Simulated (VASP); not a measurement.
# A VASP study of SrTiO3 (Tausonite) (PBEsol): structure first, properties next

Aim: relax SrTiO3 (Tausonite) with PBEsol, compute its properties on that cell and hold them against experiment. The steps: full relaxation (PBEsol), density, ELF and potential (PBEsol), bands along the symmetry lines (PBEsol), density of states (PBEsol), zone-centre phonons (PBEsol), volume scan with PBEsol, fit for PBEsol, elastic tensor by finite strains (PBEsol), response to an electric field (PBEsol), optical spectrum (PBEsol), core-level energies (PBEsol), band structure (PBEsol + SOC), band structure (HSE06) and band structure (TB-mBJ). Left out of this account: 1 further run (relaxation: it shows nothing beyond the runs told). The start is a cell from a database of measured crystal structures.

Program: VASP 6.6.1. Level of theory: PBEsol; plane waves and PAW (Sr_sv, Ti_sv, O), in the first sound run; inputs show where later runs differ. Results are calculated unless marked as measured.

The experiments to compare with:

“Unidirectional charge orders induced by oxygen vacancies on SrTiO3(001)” (2024, arxiv:2405.19788) quotes from earlier work for SrTiO3, cubic perovskite (pristine bulk, literature value, 300 K): lattice constant a (cubic lattice parameter of bulk) 3.905 Å [literature room-temperature bulk value quoted in the introduction].

For SrTiO3, cubic perovskite (sample A, polished rectangular parallelepiped), “Resonant Ultrasound Spectroscopy for Irregularly-Shaped Samples and its Application to Uranium Ditelluride” (2023, arxiv:2303.03473) gives, by resonant ultrasound spectroscopy: elastic constant C11 (C11) 322 ± 2 GPa; elastic constant C12 (C12) 104 ± 2 GPa; elastic constant C44 (C44) 125 ± 2 GPa.

Most raw output is cut from this account.

### 1. The structure

Before any relaxation, the start is as follows. Symmetry: Pm-3m, No. 221, cubic system. The conventional cell has a = 3.905 Å, b = 3.905 Å, c = 3.905 Å, α = 90.00°, β = 90.00°, γ = 90.00°. Nearest to Sr lie 12 O at 2.76 Å. Nearest to Ti lie 6 O at 1.95 Å. Nearest to O lie 2 Ti at 1.95 Å and 4 Sr at 2.76 Å. Farther neighbours and most contacts between anions are not listed.

### 2. Full relaxation (PBEsol)

The start need not lie at this functional's minimum. ISIF = 3 frees volume, shape and positions, and EDIFFG sets the threshold on forces and stress at which the search stops. PBEsol restores the gradient expansion of exchange and is tuned for the cells of solids.

Input file INCAR:

```
SYSTEM = SrTiO3
PREC = Accurate
ENCUT = 520
EDIFF = 1E-06
NELM = 100
ISMEAR = 0
SIGMA = 0.05
LREAL = .FALSE.
ALGO = Normal
GGA = PS
NBANDS = 26
LASPH = .TRUE.
LORBIT = 11
LWAVE = .FALSE.
LCHARG = .FALSE.
KPAR = 4
IBRION = 2
NSW = 60
ISIF = 3
EDIFFG = -0.01
```

Input file POSCAR:

```
SrTiO3
1.0
    3.9052800000      0.0000000000      0.0000000000
    0.0000000000      3.9052800000      0.0000000000
    0.0000000000      0.0000000000      3.9052800000
Sr Ti O
1 1 3
Direct
    0.5000000000      0.5000000000      0.5000000000
    0.0000000000      0.0000000000      0.0000000000
    0.5000000000      0.0000000000      0.0000000000
    0.0000000000      0.5000000000      0.0000000000
    0.0000000000      0.0000000000      0.5000000000
```

Input file KPOINTS:

```
Automatic mesh
0
Gamma
6 6 6
0 0 0
```

The projector-augmented-wave data sets are Sr_sv, Ti_sv and O (PBE family, release 64).

Started as:

```
> mpirun -np 4 vasp_std
```

Run time: 40 s. Hardware: 4 MPI ranks of AMD EPYC 7R43, shared host; peak memory 0.68 GiB; 1.8 min of CPU time.

The gap is read on the k-mesh alone, so it is an upper bound where the band edges lie off the mesh. The PAW data sets were made with PBE, which is usual practice but a small mismatch for other functionals. The run keeps the 48 symmetry operations of its start, so it cannot find a distortion of lower symmetry.

Step by step:

| step | energy less that of the first step (eV) | largest force (eV/Å) | pressure (GPa) | volume (Å³) |
| --- | --- | --- | --- | --- |
| 1 | 0.0000 | 0.0000 | -1.31 | 59.56 |
| 2 | -0.0001 | 0.0000 | 1.31 | 58.72 |
| 3 | -0.0018 | 0.0000 | 0.00 | 59.13 |

| conventional cell, symmetrised | before | after | change |
| --- | --- | --- | --- |
| a (Å) | 3.905 | 3.896 | -0.2 % |
| b (Å) | 3.905 | 3.896 | -0.2 % |
| c (Å) | 3.905 | 3.896 | -0.2 % |
| volume (Å³/atom) | 11.91 | 11.83 | -0.7 % |

Final coordinates:

```cif
data_structure
_symmetry_space_group_name_H-M 'P 1'
_symmetry_Int_Tables_number 1
_cell_length_a 3.8959
_cell_length_b 3.8959
_cell_length_c 3.8959
_cell_angle_alpha 90.000
_cell_angle_beta 90.000
_cell_angle_gamma 90.000
_cell_volume 59.13
loop_
_atom_site_label
_atom_site_type_symbol
_atom_site_fract_x
_atom_site_fract_y
_atom_site_fract_z
_atom_site_occupancy
Sr1 Sr 0.50000 0.50000 0.50000 1
Ti2 Ti 0.00000 0.00000 0.00000 1
O3 O 0.50000 0.00000 0.00000 1
O4 O 0.00000 0.50000 0.00000 1
O5 O 0.00000 0.00000 0.50000 1
```

This step gave:

```
electrons                       : 40
bands                           : 26
irreducible k-points            : 20
symmetry operations             : 48
free energy (TOTEN)             : -42.02 eV
Fermi energy                    : 4.468 eV
pressure                        : -0.001424 GPa
metallic                        : no
valence top at k                : 0.5, 0.5, 0.5
conduction bottom at k          : 0, 0, 0
least direct gap at k           : 0, 0, 0
SCF cycles over all ionic steps : 35
gap on the k-mesh               : 1.812 eV
least direct gap on the k-mesh  : 2.167 eV
```

It ends with forces that vanish by symmetry and a pressure of 0.00 GPa. The volume lies -0.7 % from that of the database's start, which holds the thermal and zero-point expansion of its experiment.

### 3. Density, ELF and potential (PBEsol)

A single point on the relaxed cell gives a clean self-consistent state, with density, ELF and potential written out.

INCAR, as its differences from that of step 2:

```diff
@@ -14,7 +14,5 @@
 LWAVE = .FALSE.
-LCHARG = .FALSE.
-KPAR = 4
-IBRION = 2
-NSW = 60
-ISIF = 3
-EDIFFG = -0.01
+LCHARG = .TRUE.
+ISIF = 2
+LELF = .TRUE.
+LVHAR = .TRUE.
```

POSCAR, as its differences from that of step 2:

```diff
@@ -2,5 +2,5 @@
 1.0
-    3.9052800000      0.0000000000      0.0000000000
-    0.0000000000      3.9052800000      0.0000000000
-    0.0000000000      0.0000000000      3.9052800000
+    3.8959389830      0.0000000000      0.0000000000
+    0.0000000000      3.8959389830      0.0000000000
+    0.0000000000      0.0000000000      3.8959389830
 Sr Ti O
```

KPOINTS is that of step 2.

Started as:

```
> mpirun -np 4 vasp_std
```

It took 23 s on 4 MPI ranks; peak memory 0.37 GiB.

Numbers from this step:

| Quantity | Value |
| --- | --- |
| SCF cycles | 17 |
| bands | 28 |
| Fermi energy | 4.450 eV |
| pressure | -0.02355 GPa |

Valence electrons inside each PAW sphere by angular momentum. Sphere charges, by row:

| atom | s (e) | p (e) | d (e) | tot (e) |
| --- | --- | --- | --- | --- |
| Sr1 | 1.997 | 5.762 | 0.208 | 7.967 |
| Ti2 | 2.236 | 6.332 | 1.782 | 10.35 |
| O3 | 1.56 | 3.475 | 0 | 5.035 |
| O4 | 1.56 | 3.475 | 0 | 5.035 |
| O5 | 1.56 | 3.475 | 0 | 5.035 |

Electrostatic potential energy in the ac plane at fractional y = 0.000, with atoms of Ti and O within 0.2 Å of it. With pseudopotentials it is smooth inside the atoms' cores, unlike the true potential.

Values in eV, 14 rows by 14 columns, each cell a mean:
```
-60 -58 -40 -16  -4 -23 -47 -50 -44 -13  -5 -23 -48 -59
-52 -46 -28  -8  -1  -6 -22 -30 -18  -2  -2 -13 -35 -48
-26 -21  -9  -1   2   2   1   0   1   2   1  -3 -13 -23
 -6  -4  -1   2   3   4   4   4   4   4   3   1  -2  -5
-19 -10   0   3   4   4   4   4   4   4   4   2  -2 -13
-50 -39  -8   3   4   4   4   3   4   4   4   1 -18 -44
-46 -49 -16   2   4   4   3   3   3   4   4   0 -30 -50
-50 -44 -11   3   4   4   3   3   4   4   4   1 -22 -47
-31 -19  -2   3   4   4   4   4   4   4   4   2  -6 -23
 -6  -4   0   2   4   4   4   4   4   4   3   2  -1  -4
-19 -14  -5   0   2   3   3   2   3   3   2  -1  -8 -16
-44 -38 -21  -5   0  -2 -11 -16  -8   0  -1  -9 -28 -40
-60 -56 -38 -14  -4 -19 -44 -49 -39 -10  -4 -21 -46 -58
-60 -60 -44 -19  -6 -31 -50 -46 -50 -19  -6 -26 -52 -60
```
Columns run along a (3.9 Å; values clipped at the 3rd and 97th percentile), rows up along c (3.9 Å). Atoms in or near the plane, at fractional coordinates: Ti at (0.00, 0.00), O at (0.50, 0.00), O at (0.00, 0.50).

Valence density in the ac plane at fractional y = 0.000, with atoms of Ti and O within 0.2 Å of it. It is the smooth field of the valence electrons, not physical close to the nuclei.

Ten even steps from '_' (0 e/Å³) to '@' (14 e/Å³), each cell a mean:
```
##++..____..--==--..____::**
--::________..::..______..::
____________________________
____________________________
....______________________..
--::..__________________..--
++--..__________________::==
==--..__________________..--
::..______________________..
____________________________
____________________________
::..________......________..
**==..____..----::..____::++
@@**::____::==++--..____--##
```
Columns run along a (3.9 Å), rows up along c (3.9 Å). Atoms in or near the plane, at fractional coordinates: Ti at (0.00, 0.00), O at (0.50, 0.00), O at (0.00, 0.50).

ELF in the ac plane at fractional y = 0.000, with atoms of Ti and O within 0.2 Å of it. It is the smooth field of the valence electrons, not physical close to the nuclei.

Ten even steps from '_' (0.02) to '@' (0.98), each cell a mean:
```
@@%%==..++%%##++####--::++%%
**++::..==%%%%%%%%##--..--++
::::..__::++######==..__..::
==--::....::====--..__..----
####**--..__....____..==####
**##%%**::__________--##%%##
--**%%##--________..==##%%++
++##%%**--________..==##%%##
%%%%##==..__________::++%%%%
++++--..__..----::....::==++
::....__..==**##**--..__....
++--....--##%%%%%%**::..::==
@@##--..++%%##**####--::++%%
@@@@++::++%%++--**##==::**@@
```
Columns run along a (3.9 Å), rows up along c (3.9 Å). Atoms in or near the plane, at fractional coordinates: Ti at (0.00, 0.00), O at (0.50, 0.00), O at (0.00, 0.50).

In this run the pressure is -0.02 GPa, small enough to go on.

### 4. Bands along the symmetry lines (PBEsol)

Levels along the symmetry lines show where the bands peak and cross; KPOINTS_OPT computes them in the converged potential.

Input file INCAR:

```
SYSTEM = SrTiO3
PREC = Accurate
ENCUT = 520
EDIFF = 1E-06
NELM = 100
ISMEAR = 0
SIGMA = 0.05
LREAL = .FALSE.
ALGO = Normal
GGA = PS
NBANDS = 35
LASPH = .TRUE.
LORBIT = 11
LWAVE = .FALSE.
LCHARG = .FALSE.
KPAR = 4
```

POSCAR is that of step 3.

KPOINTS is that of step 3.

Input file KPOINTS_OPT:

```
Line mode
16
Line-mode
Reciprocal
  0.00000000   0.00000000   0.00000000 GAMMA
  0.00000000   0.50000000   0.00000000 X

  0.00000000   0.50000000   0.00000000 X
  0.50000000   0.50000000   0.00000000 M

  0.50000000   0.50000000   0.00000000 M
  0.00000000   0.00000000   0.00000000 GAMMA

  0.00000000   0.00000000   0.00000000 GAMMA
  0.50000000   0.50000000   0.50000000 R

  0.50000000   0.50000000   0.50000000 R
  0.00000000   0.50000000   0.00000000 X

  0.50000000   0.50000000   0.00000000 M
  0.50000000   0.50000000   0.50000000 R
```

Started as:

```
> mpirun -np 4 vasp_std
```

The job ended after 65 s (4 MPI ranks; peak memory 0.72 GiB).

This step gave:

| Property | Result |
| --- | --- |
| SCF cycles | 15 |
| bands | 35 |
| Fermi energy | 4.412 eV |
| pressure | -0.002725 GPa |
| least gap on mesh and path | 1.812 eV |
| least direct gap on mesh and path | 2.167 eV |

The electronic bands at the labelled points (eV, zero at the valence-band top; v1 is the highest filled band, c1 the lowest empty one):

| point | v4 | v3 | v2 | v1 | c1 | c2 | c3 | c4 |
| --- | --- | --- | --- | --- | --- | --- | --- | --- |
| Γ | -1.20 | -0.35 | -0.35 | -0.35 | 1.81 | 1.81 | 1.81 | 4.38 |
| 0.47 of the way | -1.62 | -1.60 | -0.58 | -0.58 | 1.89 | 2.81 | 2.81 | 4.39 |
| X | -2.41 | -2.05 | -0.74 | -0.74 | 1.99 | 3.81 | 3.81 | 4.40 |
| 0.47 of the way | -1.97 | -1.46 | -1.29 | -0.75 | 2.89 | 3.82 | 3.90 | 5.11 |
| M | -1.74 | -1.60 | -1.60 | -0.10 | 3.82 | 3.82 | 4.27 | 5.37 |
| 0.53 of the way | -1.69 | -1.35 | -1.01 | -0.80 | 2.77 | 2.92 | 3.17 | 4.97 |
| Γ | -1.20 | -0.35 | -0.35 | -0.35 | 1.81 | 1.81 | 1.81 | 4.38 |
| 0.47 of the way | -2.64 | -0.98 | -0.98 | -0.70 | 3.22 | 3.29 | 3.29 | 6.38 |
| R | -3.80 | 0.00 | 0.00 | 0.00 | 4.51 | 4.51 | 4.51 | 6.89 |
| 0.47 of the way | -2.93 | -0.91 | -0.75 | -0.46 | 3.61 | 4.04 | 4.07 | 6.72 |
| X | -2.41 | -2.05 | -0.74 | -0.74 | 1.99 | 3.81 | 3.81 | 4.40 |
| jump to M | -1.74 | -1.60 | -1.60 | -0.10 | 3.82 | 3.82 | 4.27 | 5.37 |
| 0.53 of the way | -3.32 | -0.61 | -0.61 | -0.04 | 4.14 | 4.14 | 4.40 | 6.89 |
| R | -3.80 | 0.00 | 0.00 | 0.00 | 4.51 | 4.51 | 4.51 | 6.89 |

Of the projections kept (Sr, Ti, O), the largest for each band there; the rest of the weight can lie on other orbitals:

| point | v4 | v3 | v2 | v1 | c1 | c2 | c3 | c4 |
| --- | --- | --- | --- | --- | --- | --- | --- | --- |
| Γ | O 1.00 | O 0.95 | O 0.95 | O 0.95 | Ti 0.97 | Ti 0.97 | Ti 0.97 | Ti 0.95 |
| X | O 0.73 | O 0.91 | O 0.93 | O 0.93 | Ti 1.00 | Ti 0.80 | Ti 0.80 | Ti 0.95 |
| M | O 0.84 | O 0.93 | O 0.93 | O 0.98 | Ti 0.81 | Ti 0.81 | Ti 0.87 | Ti 0.88 |
| Γ | O 1.00 | O 0.95 | O 0.95 | O 0.95 | Ti 0.97 | Ti 0.97 | Ti 0.97 | Ti 0.95 |
| R | O 0.67 | O 1.00 | O 1.00 | O 1.00 | Ti 0.85 | Ti 0.85 | Ti 0.85 | Sr 0.85 |
| X | O 0.73 | O 0.91 | O 0.93 | O 0.93 | Ti 1.00 | Ti 0.80 | Ti 0.80 | Ti 0.95 |

The path finds the gap of the mesh within 0.02 eV, so the mesh comes close to both band edges.

### 5. Density of states (PBEsol)

Here the states are counted by energy and projected on the atoms. The mesh is finer than in the run before.

INCAR, as its differences from that of step 4:

```diff
@@ -5,3 +5,3 @@
 NELM = 100
-ISMEAR = 0
+ISMEAR = -5
 SIGMA = 0.05
@@ -16 +16,2 @@
 KPAR = 4
+NEDOS = 2001
```

POSCAR is that of step 4.

Input file KPOINTS:

```
Automatic mesh
0
Gamma
9 9 9
0 0 0
```

Started as:

```
> mpirun -np 4 vasp_std
```

It took 44 s on 4 MPI ranks; peak memory 0.71 GiB.

Numbers from this step:

```
irreducible k-points           : 35
Fermi energy                   : 4.053 eV
pressure                       : -0.008460 GPa
valence top at k               : 0.4444, 0.4444, 0.4444
gap on the k-mesh              : 1.854 eV
least direct gap on the k-mesh : 2.168 eV
```

The density of states has structure finer than the step of the table below, so its rows give means over 0.5 eV, whole bins alone (the curve runs from -12.0 to 6.05 eV). Peaks (eV: height): total -4.34: 6.56, -2.88: 10.0, -0.77: 7.54, 3.86: 7.59; O p -4.34: 3.30, -2.88: 5.42, -1.09: 3.98, -0.77: 5.25; Ti d -4.34: 1.23, 3.86: 5.69, 5.40: 1.19; Ti p -2.88: 0.562, -1.18: 0.0905; Sr d -2.96: 0.170, -1.82: 0.0492, -0.77: 0.0701, 3.86: 0.0705.

States under -12.0 eV and over 6.0 eV are left out. The density of states by energy, zero at the valence-band top; means over each step; 7 of 9 lines; values in states/eV/cell:

| energy (eV) | total | O p | Ti d | Ti p | Sr d | Ti s | Sr p |
| --- | --- | --- | --- | --- | --- | --- | --- |
| -5.0 | 0 | 0 | 0 | 0 | 0 | 0 | 0 |
| -4.5 | 2.56 | 1.27 | 0.410 | 0.0197 | 0.0155 | 0.167 | 0.00714 |
| -4.0 | 4.21 | 2.08 | 0.855 | 0.0659 | 0.0233 | 0.0836 | 0.0313 |
| -3.5 | 4.41 | 2.21 | 0.681 | 0.111 | 0.0366 | 0.0380 | 0.0866 |
| -3.0 | 6.78 | 3.56 | 0.652 | 0.284 | 0.111 | 0.0224 | 0.101 |
| -2.5 | 2.37 | 1.27 | 0.244 | 0.0497 | 0.0398 | 0.0184 | 0.0189 |
| -2.0 | 2.65 | 1.57 | 0.137 | 0.0628 | 0.0324 | 0.0258 | 0.0211 |
| -1.5 | 3.28 | 2.08 | 0.0989 | 0.0398 | 0.0401 | 0.00976 | 0.0332 |
| -1.0 | 5.62 | 3.79 | 0.182 | 0.0754 | 0.0627 | 0.00527 | 0.0368 |
| -0.5 | 3.23 | 2.30 | 0.0444 | 0.0206 | 0.0307 | 2.6e-4 | 0.0117 |
| 0.0 | 0.883 | 0.663 | 9.5e-4 | 3.5e-4 | 0.00639 | 0 | 4.1e-4 |
| 0.5 | 0 | 0 | 0 | 0 | 0 | 0 | 0 |
| 1.0 | 0 | 0 | 0 | 0 | 0 | 0 | 0 |
| 1.5 | 0 | 0 | 0 | 0 | 0 | 0 | 0 |
| 2.0 | 0.414 | 0.0168 | 0.324 | 0 | 0.00520 | 2.9e-5 | 1.5e-5 |
| 2.5 | 1.23 | 0.0941 | 0.936 | 1.9e-4 | 0.0118 | 2.1e-4 | 4.5e-4 |
| 3.0 | 1.88 | 0.210 | 1.40 | 8.7e-4 | 0.0167 | 3.8e-4 | 0.00156 |
| 3.5 | 3.39 | 0.457 | 2.51 | 0.00205 | 0.0284 | 3.8e-4 | 0.00391 |
| 4.0 | 4.40 | 0.567 | 3.32 | 0.00294 | 0.0506 | 1.4e-4 | 0.00854 |
| 4.5 | 1.05 | 0.0894 | 0.854 | 0.00228 | 0.00842 | 5.2e-4 | 0.00240 |
| 5.0 | 1.09 | 0.0654 | 0.904 | 0.0105 | 0.00272 | 0.00674 | 1.8e-4 |
| 5.5 | 1.39 | 0.112 | 1.000 | 0.0157 | 0.0498 | 0.0192 | 5.3e-4 |

The gap on this mesh is 1.85 eV, over the 1.81 eV of the band run, since this mesh misses a band edge. In the top eV of the valence band the largest shares in the PAW spheres are O p 71 %; in the lowest eV of the conduction band, Ti d 76 % and O p 7 %. The rest lies in smaller channels or between the spheres.

### 6. Zone-centre phonons (PBEsol)

Zone-centre modes test whether the atoms sit at a minimum within this cell. IBRION = 8 takes the force constants from linear response, which needs tightly converged orbitals.

Input file INCAR:

```
SYSTEM = SrTiO3
PREC = Accurate
ENCUT = 520
EDIFF = 1E-08
NELM = 100
ISMEAR = 0
SIGMA = 0.05
LREAL = .FALSE.
ALGO = Normal
GGA = PS
NBANDS = 26
LASPH = .TRUE.
LORBIT = 11
LWAVE = .FALSE.
LCHARG = .FALSE.
KPAR = 4
IBRION = 8
LEPSILON = .TRUE.
ISIF = 2
```

POSCAR is that of step 5.

Input file KPOINTS:

```
Automatic mesh
0
Gamma
11 11 11
0 0 0
```

Started as:

```
> mpirun -np 4 vasp_std
```

The job ended after 60 min (4 MPI ranks; peak memory 3.2 GiB).

Energies printed during the response cycles are not total energies of the cell. With imaginary modes the cell is no minimum, so the ionic parts of its dielectric, piezoelectric and elastic tensors have no meaning.

This step gave:

| Property | Result |
| --- | --- |
| bands | 26 |
| irreducible k-points | 56 |
| pressure of the cell | -0.007572 GPa |
| largest force of the cell | 0 eV/Å |
| Fermi energy | 4.397 eV |
| valence top at k | 0.4545, 0.4545, 0.4545 |
| gap on the k-mesh | 1.841 eV |

Electronic dielectric tensor with local fields:

```
6.35 0.00 0.00
0.00 6.35 0.00
0.00 0.00 6.35
```

Ionic part of the static dielectric tensor:

```
5.10 0.00 0.00
0.00 5.10 0.00
0.00 0.00 5.10
```

Born effective charge (e), principal values of the symmetric part by kind of site:

| atom | atoms with these values | low | middle | high | mean |
| --- | --- | --- | --- | --- | --- |
| Sr1 | 1 | 2.55 | 2.55 | 2.55 | 2.55 |
| Ti2 | 1 | 7.35 | 7.35 | 7.35 | 7.35 |
| O3 | 3 | -5.82 | -2.04 | -2.04 | -3.30 |

In full for Sr1:

```
2.55 0.00 0.00
0.00 2.55 0.00
0.00 0.00 2.55
```

Infrared lines, with heights relative to the strongest:

| position (cm⁻¹) | lines merged | squared mode dipole, relative |
| --- | --- | --- |
| 158 | 3 | 18 |
| 227 | 3 | 0.0 |
| 533 | 3 | 100 |

Transverse limit, no LO-TO splitting. The modes at Γ (shares of kinetic energy by element, %) (negative means imaginary):

| mode | frequency (cm⁻¹) | symmetry | IR | Sr % | Ti % | O % |
| --- | --- | --- | --- | --- | --- | --- |
| 1 | -59.1 | T1u | 3.0 | 8 | 22 | 70 |
| 2 | -59.1 | T1u | 3.0 | 8 | 22 | 70 |
| 3 | -59.1 | T1u | 3.0 | 8 | 22 | 70 |
| 4 | -0.9 | acoustic | 4.5e-5 | 47 | 26 | 27 |
| 5 | -0.9 | acoustic | 4.5e-5 | 47 | 26 | 27 |
| 6 | -0.9 | acoustic | 4.5e-5 | 47 | 26 | 27 |
| 7 | 157.9 | T1u | 0.13 | 45 | 52 | 3 |
| 8 | 157.9 | T1u | 0.13 | 45 | 52 | 3 |
| 9 | 157.9 | T1u | 0.13 | 45 | 52 | 3 |
| 10 | 227.4 | T2u | 0 | 0 | 0 | 100 |
| 11 | 227.4 | T2u | 0 | 0 | 0 | 100 |
| 12 | 227.4 | T2u | 0 | 0 | 0 | 100 |
| 13 | 533.3 | T1u | 0.69 | 0 | 0 | 100 |
| 14 | 533.3 | T1u | 0.69 | 0 | 0 | 100 |
| 15 | 533.3 | T1u | 0.69 | 0 | 0 | 100 |

Displacements in mode 3 (-59.1 cm⁻¹), the largest set to 1:
```
Sr1 -0.10 -0.24  0.02
Ti2 -0.23 -0.54  0.05
O3   0.39  1.00 -0.09
O4   0.43  0.90 -0.09
O5   0.43  1.00 -0.08
```

Displacements in mode 15 (533.3 cm⁻¹), the largest set to 1:
```
Sr1  0.00  0.00 -0.02
Ti2  0.00  0.00  0.00
O3   0.00  0.00 -0.46
O4   0.00  0.00 -0.46
O5   0.00  0.00  1.00
```

The Born charges sum to zero; the printed set may have that rule imposed, so this is no test. By the characters of their eigenvectors the optical modes sort into (cm⁻¹) infrared active: T1u 59i, T1u 158, T1u 533; silent: T2u 227.

### 7. Volume scan with PBEsol, volume scale 0.94

An equation of state needs energies on both sides of the minimum, all on one mesh and cutoff.

INCAR, as its differences from that of step 6:

```diff
@@ -3,3 +3,3 @@
 ENCUT = 520
-EDIFF = 1E-08
+EDIFF = 1E-06
 NELM = 100
@@ -16,4 +16,2 @@
 KPAR = 4
-IBRION = 8
-LEPSILON = .TRUE.
 ISIF = 2
```

POSCAR, as its differences from that of step 6:

```diff
@@ -2,5 +2,5 @@
 1.0
-    3.8959389830      0.0000000000      0.0000000000
-    0.0000000000      3.8959389830      0.0000000000
-    0.0000000000      0.0000000000      3.8959389830
+    3.8164077082      0.0000000000      0.0000000000
+    0.0000000000      3.8164077082      0.0000000000
+    0.0000000000      0.0000000000      3.8164077082
 Sr Ti O
```

Input file KPOINTS:

```
Automatic mesh
0
Gamma
6 6 6
0 0 0
```

Started as:

```
> mpirun -np 4 vasp_std
```

Run time: 30 s. Hardware: 4 MPI ranks; peak memory 0.56 GiB.

The scan keeps the cell's shape and the fractional positions fixed.

Numbers from this step:

```yaml
scf_cycles: 16
irreducible_k_points: 20
free_energy_toten: -41.87 eV
fermi_energy: 4.853 eV
pressure: 13.11 GPa
valence_top_at_k: 0.5, 0.5, 0.5
gap_on_the_k_mesh: 1.914 eV
least_direct_gap_on_the_k_mesh: 2.223 eV
```

The pressure here is 13.11 GPa.

[end of part 1 of 3]

[Lines on the potential files, build, host, timing and source positions are cut from VASP's logs without a mark.]

[Logs are printed without paths, hosts, clocks, repeated set-up lines and the standing remarks that a program may print on its own settings, such as how far it seeks lower states.]

[Hosts, paths, dates, database ids (printed as entryN), source tags and the programs' standing remarks are cut or masked in the printed files.]

[A measured line is paired with the nearest computed mode of its activity, which favours agreement.]

[In band tables of VASP the shares of atoms and orbitals are scaled to a sum of 1 inside the atoms' spheres.]
